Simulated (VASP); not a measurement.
Write the native input for VASP 6.6.1 that does the following.

```yaml
Task: relaxation of cell and atoms
Functional: PBE
Potentials_or_basis: VASP PAW PBE potentials, release 64 (Pt, In_d)
Cutoff: 600 eV
k_mesh: 7 × 7 × 7
Occupations: fermi-dirac, width 0.05 eV
Spin: no spin polarisation
Further_INCAR_settings: ALGO = Normal; EDIFF = 1e-06; IBRION = 2; EDIFFG = -0.01; NSW = 60; ISIF = 3
```

The structure of InPt lies in POSCAR:

```
InPt
1.0
    1.5824430615      0.9136239275      4.3286344515
   -1.5824430615      0.9136239275      4.3286344515
    0.0000000000     -1.8272478551      4.3286344515
Pt In
1 1
Direct
    0.0000000000      0.0000000000      0.0000000000
    0.5000000000      0.5000000000      0.5000000000
```

The cell comes from a database or a generator and needn't be the stable form of this composition.

These files were run (other wordings do the same):

INCAR

```
SYSTEM = InPt
ALGO = Normal ; EDIFF = 1E-6
EDIFFG = -0.01 ; ENCUT = 600
GGA = PE ; IBRION = 2
ISIF = 3 ; ISMEAR = -1
LASPH = .TRUE. ; LCHARG = .FALSE.
LREAL = .FALSE. ; LWAVE = .FALSE.
NELM = 80 ; NSW = 60
PREC = Accurate ; SIGMA = 0.05
```

KPOINTS

```
k-points
0
G
  7 7 7
  0 0 0
```

Potentials or basis: VASP PAW PBE potentials, release 64 (Pt, In_d).

Command:

```console
$ cat potpaw_PBE.64/Pt/POTCAR potpaw_PBE.64/In_d/POTCAR > POTCAR
$ mpirun -np 1 vasp_std > vasp.out
```

Results of the run:

* Relaxed volume: 18.74 Å³/atom
* Relaxed cell: a = 4.694 Å, b = 4.694 Å, c = 4.694 Å, α = 39.38°, β = 39.38°, γ = 39.38°
* Space group after relaxing (to 0.05 Å): R-3m (No. 166)
* Energy gained by relaxing: 0.0 meV/atom
* Ionic steps: 3
* Pressure after relaxing: 0.0 GPa
* Band gap on the k mesh: none (metal or under the smearing width)

Wall time 120 s on 1 thread of Intel(R) Xeon(R) Platinum 8488C (Sapphire Rapids), on a shared host, peak memory 0.26 GiB.
